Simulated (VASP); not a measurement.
# YS (Fm-3m) in VASP: settings compared, part 2 of 7

VASP 6.6.1.

### Step 4. Equation of state, PBE, 21.27 Å³/atom

File INCAR:

```
PREC = Accurate ; ENCUT = 900
EDIFF = 1E-8 ; ISMEAR = 0
SIGMA = 0.05 ; LREAL = F
LASPH = T ; NELM = 100
ALGO = Normal ; ISIF = 2
LWAVE = F ; LCHARG = F
GGA = PE ; ADDGRID = F
```

File KPOINTS:

```
Automatic mesh
0
Gamma
  12 12 12
```

File POSCAR:

```
YS
1.0
    0.0000000000      2.7708166183      2.7708166183
    2.7708166183      0.0000000000      2.7708166183
    2.7708166183      2.7708166183      0.0000000000
Y S
1 1
Direct
    0.5000000000      0.5000000000      0.5000000000
    0.0000000000      0.0000000000      0.0000000000
```

Started as:

```
$ cat potpaw_PBE.64/Y_sv/POTCAR potpaw_PBE.64/S/POTCAR > POTCAR
$ mpirun -np 1 vasp_std > vasp.out
```

Run time: 77 s. Hardware: 1 thread of Intel Xeon Platinum 8488C (Sapphire Rapids), shared host; peak memory 0.34 GiB.

It converged, with:

* Free energy: -14.6014 eV
* Pressure: -0.7 GPa
* Band gap on the k mesh: none (metal or under the smearing width)

### Step 5. Equation of state, PBE, 20.03 Å³/atom

File INCAR:

```
PREC = Accurate ; ENCUT = 250
EDIFF = 1E-6 ; ISMEAR = 0
SIGMA = 0.05 ; LREAL = F
LASPH = T ; NELM = 100
ALGO = Normal ; ISIF = 2
LWAVE = F ; LCHARG = F
GGA = PE ; ADDGRID = F
```

File KPOINTS:

```
Automatic mesh
0
Gamma
  2 2 2
```

File POSCAR:

```
YS
1.0
    0.0000000000      2.7159344687      2.7159344687
    2.7159344687      0.0000000000      2.7159344687
    2.7159344687      2.7159344687      0.0000000000
Y S
1 1
Direct
    0.5000000000      0.5000000000      0.5000000000
    0.0000000000      0.0000000000      0.0000000000
```

Started as:

```
$ cat potpaw_PBE.64/Y_sv/POTCAR potpaw_PBE.64/S/POTCAR > POTCAR
$ mpirun -np 1 vasp_std > vasp.out
```

Wall time 7 s (1 thread of Intel Xeon Platinum 8488C (Sapphire Rapids), shared host); peak memory 0.12 GiB.

The run converged, but a check on its numbers failed (symmetry, net force, bounds or a known fault of this set-up), so they aren't taken as properties of the crystal.

Caveat: the k mesh is coarse (spacing up to 1.00 Å⁻¹), so the values aren't converged; the cutoff lies under the usual one of these potentials, so the numbers hold a large basis-set error.

### Step 6. Equation of state, PBE, 21.27 Å³/atom

INCAR is that of step 5.

KPOINTS is that of step 5.

File POSCAR:

```
YS
1.0
    0.0000000000      2.7708166183      2.7708166183
    2.7708166183      0.0000000000      2.7708166183
    2.7708166183      2.7708166183      0.0000000000
Y S
1 1
Direct
    0.5000000000      0.5000000000      0.5000000000
    0.0000000000      0.0000000000      0.0000000000
```

Potentials or basis: VASP PAW PBE potentials, release 64 (Y_sv, S).

Started as:

```
$ cat potpaw_PBE.64/Y_sv/POTCAR potpaw_PBE.64/S/POTCAR > POTCAR
$ mpirun -np 1 vasp_std > vasp.out
```

Wall time 7 s (1 thread of Intel Xeon Platinum 8488C (Sapphire Rapids), shared host); peak memory 0.12 GiB.

The run converged, but a check on its numbers failed (symmetry, net force, bounds or a known fault of this set-up), so they aren't taken as properties of the crystal.

Caveat: the k mesh is coarse (spacing up to 0.98 Å⁻¹), so the values aren't converged; the cutoff lies under the usual one of these potentials, so the numbers hold a large basis-set error.

### Step 7. Equation of state, PBE, 20.03 Å³/atom

INCAR: that of step 6 with these lines changed.

```diff
@@ -1,2 +1,2 @@
-PREC = Accurate ; ENCUT = 250
+PREC = Accurate ; ENCUT = 350
 EDIFF = 1E-6 ; ISMEAR = 0
```

KPOINTS is that of step 6.

File POSCAR:

```
YS
1.0
    0.0000000000      2.7159344687      2.7159344687
    2.7159344687      0.0000000000      2.7159344687
    2.7159344687      2.7159344687      0.0000000000
Y S
1 1
Direct
    0.5000000000      0.5000000000      0.5000000000
    0.0000000000      0.0000000000      0.0000000000
```

Started as:

```
$ cat potpaw_PBE.64/Y_sv/POTCAR potpaw_PBE.64/S/POTCAR > POTCAR
$ mpirun -np 1 vasp_std > vasp.out
```

Wall time 7.2 s (1 thread of Intel Xeon Platinum 8488C (Sapphire Rapids), shared host); peak memory 0.13 GiB.

These settings aren't checked as converged: the numbers below hold their error.

Results:

* Free energy: -14.7246 eV
* Pressure: 6.6 GPa
* Band gap on the k mesh: none (metal or under the smearing width)

Caveat: the k mesh is coarse (spacing up to 1.00 Å⁻¹), so the values aren't converged.

### Step 8. Equation of state, PBE, 21.27 Å³/atom

INCAR is that of step 7.

KPOINTS is that of step 7.

File POSCAR:

```
YS
1.0
    0.0000000000      2.7708166183      2.7708166183
    2.7708166183      0.0000000000      2.7708166183
    2.7708166183      2.7708166183      0.0000000000
Y S
1 1
Direct
    0.5000000000      0.5000000000      0.5000000000
    0.0000000000      0.0000000000      0.0000000000
```

Started as:

```
$ cat potpaw_PBE.64/Y_sv/POTCAR potpaw_PBE.64/S/POTCAR > POTCAR
$ mpirun -np 1 vasp_std > vasp.out
```

Run time: 7.9 s. Hardware: 1 thread of Intel Xeon Platinum 8488C (Sapphire Rapids), shared host; peak memory 0.14 GiB.

These settings aren't checked as converged: the numbers below hold their error.

Results:

- Free energy: -14.7715 eV
- Pressure: -0.2 GPa
- Band gap on the k mesh: none (metal or under the smearing width)

Caveat: the k mesh is coarse (spacing up to 0.98 Å⁻¹), so the values aren't converged.

### Step 9. Equation of state, PBE, 20.03 Å³/atom

INCAR: that of step 8 with these lines changed.

```diff
@@ -1,2 +1,2 @@
-PREC = Accurate ; ENCUT = 350
+PREC = Accurate ; ENCUT = 400
 EDIFF = 1E-6 ; ISMEAR = 0
```

KPOINTS is that of step 8.

File POSCAR:

```
YS
1.0
    0.0000000000      2.7159344687      2.7159344687
    2.7159344687      0.0000000000      2.7159344687
    2.7159344687      2.7159344687      0.0000000000
Y S
1 1
Direct
    0.5000000000      0.5000000000      0.5000000000
    0.0000000000      0.0000000000      0.0000000000
```

Potentials or basis: VASP PAW PBE potentials, release 64 (Y_sv, S).

Started as:

```
$ cat potpaw_PBE.64/Y_sv/POTCAR potpaw_PBE.64/S/POTCAR > POTCAR
$ mpirun -np 1 vasp_std > vasp.out
```

It used 4.2 s of CPU time on 1 thread of Intel(R) Xeon(R) Platinum 8488C (Sapphire Rapids), with other jobs on the host, which was overloaded at the time.

The run converged, but some of its settings lie outside the range that counts as converged, so its numbers aren't taken as properties of the crystal.

What came out:

| Item | Value |
| --- | --- |
| Free energy | -14.7258 eV |
| Pressure | 6.5 GPa |
| Band gap on the k mesh | none (metal or under the smearing width) |

Caveat: the k mesh is coarse (spacing up to 1.00 Å⁻¹), so the values aren't converged.

### Step 10. Equation of state, PBE, 21.27 Å³/atom

INCAR is that of step 9.

KPOINTS is that of step 9.

File POSCAR:

```
YS
1.0
    0.0000000000      2.7708166183      2.7708166183
    2.7708166183      0.0000000000      2.7708166183
    2.7708166183      2.7708166183      0.0000000000
Y S
1 1
Direct
    0.5000000000      0.5000000000      0.5000000000
    0.0000000000      0.0000000000      0.0000000000
```

Started as:

```
$ cat potpaw_PBE.64/Y_sv/POTCAR potpaw_PBE.64/S/POTCAR > POTCAR
$ mpirun -np 1 vasp_std > vasp.out
```

It used 4.5 s of CPU time on 1 thread of Intel(R) Xeon(R) Platinum 8488C (Sapphire Rapids) (shared host), which was overloaded at the time.

These settings aren't checked as converged: the numbers below hold their error.

Results:

| Property | Result |
| --- | --- |
| Free energy | -14.7726 eV |
| Pressure | -0.3 GPa |
| Band gap on the k mesh | none (metal or under the smearing width) |

Caveat: the k mesh is coarse (spacing up to 0.98 Å⁻¹), so the values aren't converged.

### Step 11. Equation of state, PBE, 20.03 Å³/atom

INCAR: that of step 10 with these lines changed.

```diff
@@ -1,2 +1,2 @@
-PREC = Accurate ; ENCUT = 400
+PREC = Accurate ; ENCUT = 450
 EDIFF = 1E-6 ; ISMEAR = 0
```

KPOINTS is that of step 10.

File POSCAR:

```
YS
1.0
    0.0000000000      2.7159344687      2.7159344687
    2.7159344687      0.0000000000      2.7159344687
    2.7159344687      2.7159344687      0.0000000000
Y S
1 1
Direct
    0.5000000000      0.5000000000      0.5000000000
    0.0000000000      0.0000000000      0.0000000000
```

Started as:

```
$ cat potpaw_PBE.64/Y_sv/POTCAR potpaw_PBE.64/S/POTCAR > POTCAR
$ mpirun -np 1 vasp_std > vasp.out
```

It used 4.6 s of CPU time on 1 thread of Intel(R) Xeon(R) Platinum 8488C (Sapphire Rapids) (shared host), which was overloaded at the time.

The run converged, but some of its settings lie outside the range that counts as converged, so its numbers aren't taken as properties of the crystal.

Results:

* Free energy: -14.7263 eV
* Pressure: 6.5 GPa
* Band gap on the k mesh: none (metal or under the smearing width)

Caveat: the k mesh is coarse (spacing up to 1.00 Å⁻¹), so the values aren't converged.

### Step 12. Equation of state, PBE, 21.27 Å³/atom

INCAR is that of step 11.

KPOINTS is that of step 11.

File POSCAR:

```
YS
1.0
    0.0000000000      2.7708166183      2.7708166183
    2.7708166183      0.0000000000      2.7708166183
    2.7708166183      2.7708166183      0.0000000000
Y S
1 1
Direct
    0.5000000000      0.5000000000      0.5000000000
    0.0000000000      0.0000000000      0.0000000000
```

Potentials or basis: VASP PAW PBE potentials, release 64 (Y_sv, S).

Started as:

```
$ cat potpaw_PBE.64/Y_sv/POTCAR potpaw_PBE.64/S/POTCAR > POTCAR
$ mpirun -np 1 vasp_std > vasp.out
```

It used 4.8 s of CPU time on 1 thread of Intel(R) Xeon(R) Platinum 8488C (Sapphire Rapids), on a shared host, which was overloaded at the time.

These settings aren't checked as converged: the numbers below hold their error.

Results:

```
Free energy            : -14.7731 eV
Pressure               : -0.3 GPa
Band gap on the k mesh : none (metal or under the smearing width)
```

Caveat: the k mesh is coarse (spacing up to 0.98 Å⁻¹), so the values aren't converged.

### Step 13. Equation of state, PBE, 20.03 Å³/atom

INCAR: that of step 12 with these lines changed.

```diff
@@ -1,2 +1,2 @@
-PREC = Accurate ; ENCUT = 450
+PREC = Accurate ; ENCUT = 550
 EDIFF = 1E-6 ; ISMEAR = 0
```

KPOINTS is that of step 12.

File POSCAR:

```
YS
1.0
    0.0000000000      2.7159344687      2.7159344687
    2.7159344687      0.0000000000      2.7159344687
    2.7159344687      2.7159344687      0.0000000000
Y S
1 1
Direct
    0.5000000000      0.5000000000      0.5000000000
    0.0000000000      0.0000000000      0.0000000000
```

Started as:

```
$ cat potpaw_PBE.64/Y_sv/POTCAR potpaw_PBE.64/S/POTCAR > POTCAR
$ mpirun -np 1 vasp_std > vasp.out
```

It used 5.7 s of CPU time on 1 thread of Intel(R) Xeon(R) Platinum 8488C (Sapphire Rapids), on a shared host, which was overloaded at the time.

The run converged, but some of its settings lie outside the range that counts as converged, so its numbers aren't taken as properties of the crystal.

What came out:

```yaml
Free_energy: -14.7269 eV
Pressure: 6.6 GPa
Band_gap_on_the_k_mesh: none (metal or under the smearing width)
```

Caveat: the k mesh is coarse (spacing up to 1.00 Å⁻¹), so the values aren't converged.

### Step 14. Equation of state, PBE, 21.27 Å³/atom

INCAR is that of step 13.

KPOINTS is that of step 13.

File POSCAR:

```
YS
1.0
    0.0000000000      2.7708166183      2.7708166183
    2.7708166183      0.0000000000      2.7708166183
    2.7708166183      2.7708166183      0.0000000000
Y S
1 1
Direct
    0.5000000000      0.5000000000      0.5000000000
    0.0000000000      0.0000000000      0.0000000000
```

Started as:

```
$ cat potpaw_PBE.64/Y_sv/POTCAR potpaw_PBE.64/S/POTCAR > POTCAR
$ mpirun -np 1 vasp_std > vasp.out
```

It used 5.6 s of CPU time on 1 thread of Intel(R) Xeon(R) Platinum 8488C (Sapphire Rapids), on a shared host, which was overloaded at the time.

The run converged, but some of its settings lie outside the range that counts as converged, so its numbers aren't taken as properties of the crystal.

Results:

| Quantity | Value |
| --- | --- |
| Free energy | -14.7734 eV |
| Pressure | -0.2 GPa |
| Band gap on the k mesh | none (metal or under the smearing width) |

Caveat: the k mesh is coarse (spacing up to 0.98 Å⁻¹), so the values aren't converged.

### Step 15. Equation of state, PBE, 20.03 Å³/atom

INCAR: that of step 14 with these lines changed.

```diff
@@ -1,2 +1,2 @@
-PREC = Accurate ; ENCUT = 550
+PREC = Accurate ; ENCUT = 700
 EDIFF = 1E-6 ; ISMEAR = 0
```

KPOINTS is that of step 14.

File POSCAR:

```
YS
1.0
    0.0000000000      2.7159344687      2.7159344687
    2.7159344687      0.0000000000      2.7159344687
    2.7159344687      2.7159344687      0.0000000000
Y S
1 1
Direct
    0.5000000000      0.5000000000      0.5000000000
    0.0000000000      0.0000000000      0.0000000000
```

Potentials or basis: VASP PAW PBE potentials, release 64 (Y_sv, S).

Started as:

```
$ cat potpaw_PBE.64/Y_sv/POTCAR potpaw_PBE.64/S/POTCAR > POTCAR
$ mpirun -np 1 vasp_std > vasp.out
```

Run time: 12 s. Hardware: 1 thread of Intel Xeon Platinum 8488C (Sapphire Rapids), shared host; peak memory 0.21 GiB.

The run converged, but some of its settings lie outside the range that counts as converged, so its numbers aren't taken as properties of the crystal.

Results:

```
Free energy            : -14.7272 eV
Pressure               : 6.6 GPa
Band gap on the k mesh : none (metal or under the smearing width)
```

Caveat: the k mesh is coarse (spacing up to 1.00 Å⁻¹), so the values aren't converged.

### Step 16. Equation of state, PBE, 21.27 Å³/atom

INCAR is that of step 15.

KPOINTS is that of step 15.

File POSCAR:

```
YS
1.0
    0.0000000000      2.7708166183      2.7708166183
    2.7708166183      0.0000000000      2.7708166183
    2.7708166183      2.7708166183      0.0000000000
Y S
1 1
Direct
    0.5000000000      0.5000000000      0.5000000000
    0.0000000000      0.0000000000      0.0000000000
```

Started as:

```
$ cat potpaw_PBE.64/Y_sv/POTCAR potpaw_PBE.64/S/POTCAR > POTCAR
$ mpirun -np 1 vasp_std > vasp.out
```

Run time: 12 s. Hardware: 1 thread of Intel Xeon Platinum 8488C (Sapphire Rapids), shared host; peak memory 0.22 GiB.

These settings aren't checked as converged: the numbers below hold their error.

Results:

| Property | Result |
| --- | --- |
| Free energy | -14.7737 eV |
| Pressure | -0.2 GPa |
| Band gap on the k mesh | none (metal or under the smearing width) |

Caveat: the k mesh is coarse (spacing up to 0.98 Å⁻¹), so the values aren't converged.

### Step 17. Equation of state, PBE, 20.03 Å³/atom

INCAR: that of step 16 with these lines changed.

```diff
@@ -1,2 +1,2 @@
-PREC = Accurate ; ENCUT = 700
+PREC = Accurate ; ENCUT = 250
 EDIFF = 1E-6 ; ISMEAR = 0
```

File KPOINTS:

```
Automatic mesh
0
Gamma
  5 5 5
```

File POSCAR:

```
YS
1.0
    0.0000000000      2.7159344687      2.7159344687
    2.7159344687      0.0000000000      2.7159344687
    2.7159344687      2.7159344687      0.0000000000
Y S
1 1
Direct
    0.5000000000      0.5000000000      0.5000000000
    0.0000000000      0.0000000000      0.0000000000
```

Started as:

```
$ cat potpaw_PBE.64/Y_sv/POTCAR potpaw_PBE.64/S/POTCAR > POTCAR
$ mpirun -np 1 vasp_std > vasp.out
```

It used 3.9 s of CPU time on 1 thread of Intel(R) Xeon(R) Platinum 8488C (Sapphire Rapids), with other jobs on the host, which was overloaded at the time.

The run converged, but a check on its numbers failed (symmetry, net force, bounds or a known fault of this set-up), so they aren't taken as properties of the crystal.

Caveat: the k mesh is coarse (spacing up to 0.40 Å⁻¹), so the values aren't converged; the cutoff lies under the usual one of these potentials, so the numbers hold a large basis-set error.

### Step 18. Equation of state, PBE, 21.27 Å³/atom

INCAR is that of step 17.

KPOINTS is that of step 17.

File POSCAR:

```
YS
1.0
    0.0000000000      2.7708166183      2.7708166183
    2.7708166183      0.0000000000      2.7708166183
    2.7708166183      2.7708166183      0.0000000000
Y S
1 1
Direct
    0.5000000000      0.5000000000      0.5000000000
    0.0000000000      0.0000000000      0.0000000000
```

Potentials or basis: VASP PAW PBE potentials, release 64 (Y_sv, S).

Started as:

```
$ cat potpaw_PBE.64/Y_sv/POTCAR potpaw_PBE.64/S/POTCAR > POTCAR
$ mpirun -np 1 vasp_std > vasp.out
```

It used 3.8 s of CPU time on 1 thread of Intel(R) Xeon(R) Platinum 8488C (Sapphire Rapids) (shared host), which was overloaded at the time.

The run converged, but a check on its numbers failed (symmetry, net force, bounds or a known fault of this set-up), so they aren't taken as properties of the crystal.

Caveat: the k mesh is coarse (spacing up to 0.39 Å⁻¹), so the values aren't converged; the cutoff lies under the usual one of these potentials, so the numbers hold a large basis-set error.

### Step 19. Equation of state, PBE, 20.03 Å³/atom

INCAR: that of step 18 with these lines changed.

```diff
@@ -1,2 +1,2 @@
-PREC = Accurate ; ENCUT = 250
+PREC = Accurate ; ENCUT = 350
 EDIFF = 1E-6 ; ISMEAR = 0
```

KPOINTS is that of step 18.

File POSCAR:

```
YS
1.0
    0.0000000000      2.7159344687      2.7159344687
    2.7159344687      0.0000000000      2.7159344687
    2.7159344687      2.7159344687      0.0000000000
Y S
1 1
Direct
    0.5000000000      0.5000000000      0.5000000000
    0.0000000000      0.0000000000      0.0000000000
```

Started as:

```
$ cat potpaw_PBE.64/Y_sv/POTCAR potpaw_PBE.64/S/POTCAR > POTCAR
$ mpirun -np 1 vasp_std > vasp.out
```

It used 4.3 s of CPU time on 1 thread of Intel(R) Xeon(R) Platinum 8488C (Sapphire Rapids), with other jobs on the host, which was overloaded at the time.

The run converged, but some of its settings lie outside the range that counts as converged, so its numbers aren't taken as properties of the crystal.

What came out:

```
Free energy            : -14.5639 eV
Pressure               : 5.5 GPa
Band gap on the k mesh : none (metal or under the smearing width)
```

Caveat: the k mesh is coarse (spacing up to 0.40 Å⁻¹), so the values aren't converged.

### Step 20. Equation of state, PBE, 21.27 Å³/atom

INCAR is that of step 19.

KPOINTS is that of step 19.

File POSCAR:

```
YS
1.0
    0.0000000000      2.7708166183      2.7708166183
    2.7708166183      0.0000000000      2.7708166183
    2.7708166183      2.7708166183      0.0000000000
Y S
1 1
Direct
    0.5000000000      0.5000000000      0.5000000000
    0.0000000000      0.0000000000      0.0000000000
```

Started as:

```
$ cat potpaw_PBE.64/Y_sv/POTCAR potpaw_PBE.64/S/POTCAR > POTCAR
$ mpirun -np 1 vasp_std > vasp.out
```

It used 4.5 s of CPU time on 1 thread of Intel(R) Xeon(R) Platinum 8488C (Sapphire Rapids), with other jobs on the host, which was overloaded at the time.

These settings aren't checked as converged: the numbers below hold their error.

What came out:

```yaml
Free_energy: -14.5991 eV
Pressure: -0.7 GPa
Band_gap_on_the_k_mesh: none (metal or under the smearing width)
```

Caveat: the k mesh is coarse (spacing up to 0.39 Å⁻¹), so the values aren't converged.

### Step 21. Equation of state, PBE, 20.03 Å³/atom

INCAR: that of step 20 with these lines changed.

```diff
@@ -1,2 +1,2 @@
-PREC = Accurate ; ENCUT = 350
+PREC = Accurate ; ENCUT = 250
 EDIFF = 1E-6 ; ISMEAR = 0
```

File KPOINTS:

```
Automatic mesh
0
Gamma
  6 6 6
```

File POSCAR:

```
YS
1.0
    0.0000000000      2.7159344687      2.7159344687
    2.7159344687      0.0000000000      2.7159344687
    2.7159344687      2.7159344687      0.0000000000
Y S
1 1
Direct
    0.5000000000      0.5000000000      0.5000000000
    0.0000000000      0.0000000000      0.0000000000
```

Potentials or basis: VASP PAW PBE potentials, release 64 (Y_sv, S).

Started as:

```
$ cat potpaw_PBE.64/Y_sv/POTCAR potpaw_PBE.64/S/POTCAR > POTCAR
$ mpirun -np 1 vasp_std > vasp.out
```

It used 4.2 s of CPU time on 1 thread of Intel(R) Xeon(R) Platinum 8488C (Sapphire Rapids), on a shared host, which was overloaded at the time.

The run converged, but a check on its numbers failed (symmetry, net force, bounds or a known fault of this set-up), so they aren't taken as properties of the crystal.

Caveat: the cutoff lies under the usual one of these potentials, so the numbers hold a large basis-set error.

### Step 22. Equation of state, PBE, 21.27 Å³/atom

INCAR is that of step 21.

KPOINTS is that of step 21.

File POSCAR:

```
YS
1.0
    0.0000000000      2.7708166183      2.7708166183
    2.7708166183      0.0000000000      2.7708166183
    2.7708166183      2.7708166183      0.0000000000
Y S
1 1
Direct
    0.5000000000      0.5000000000      0.5000000000
    0.0000000000      0.0000000000      0.0000000000
```

Started as:

```
$ cat potpaw_PBE.64/Y_sv/POTCAR potpaw_PBE.64/S/POTCAR > POTCAR
$ mpirun -np 1 vasp_std > vasp.out
```

It used 4.4 s of CPU time on 1 thread of Intel(R) Xeon(R) Platinum 8488C (Sapphire Rapids), with other jobs on the host, which was overloaded at the time.

The run converged, but a check on its numbers failed (symmetry, net force, bounds or a known fault of this set-up), so they aren't taken as properties of the crystal.

Caveat: the cutoff lies under the usual one of these potentials, so the numbers hold a large basis-set error.

[end of part 2 of 7]
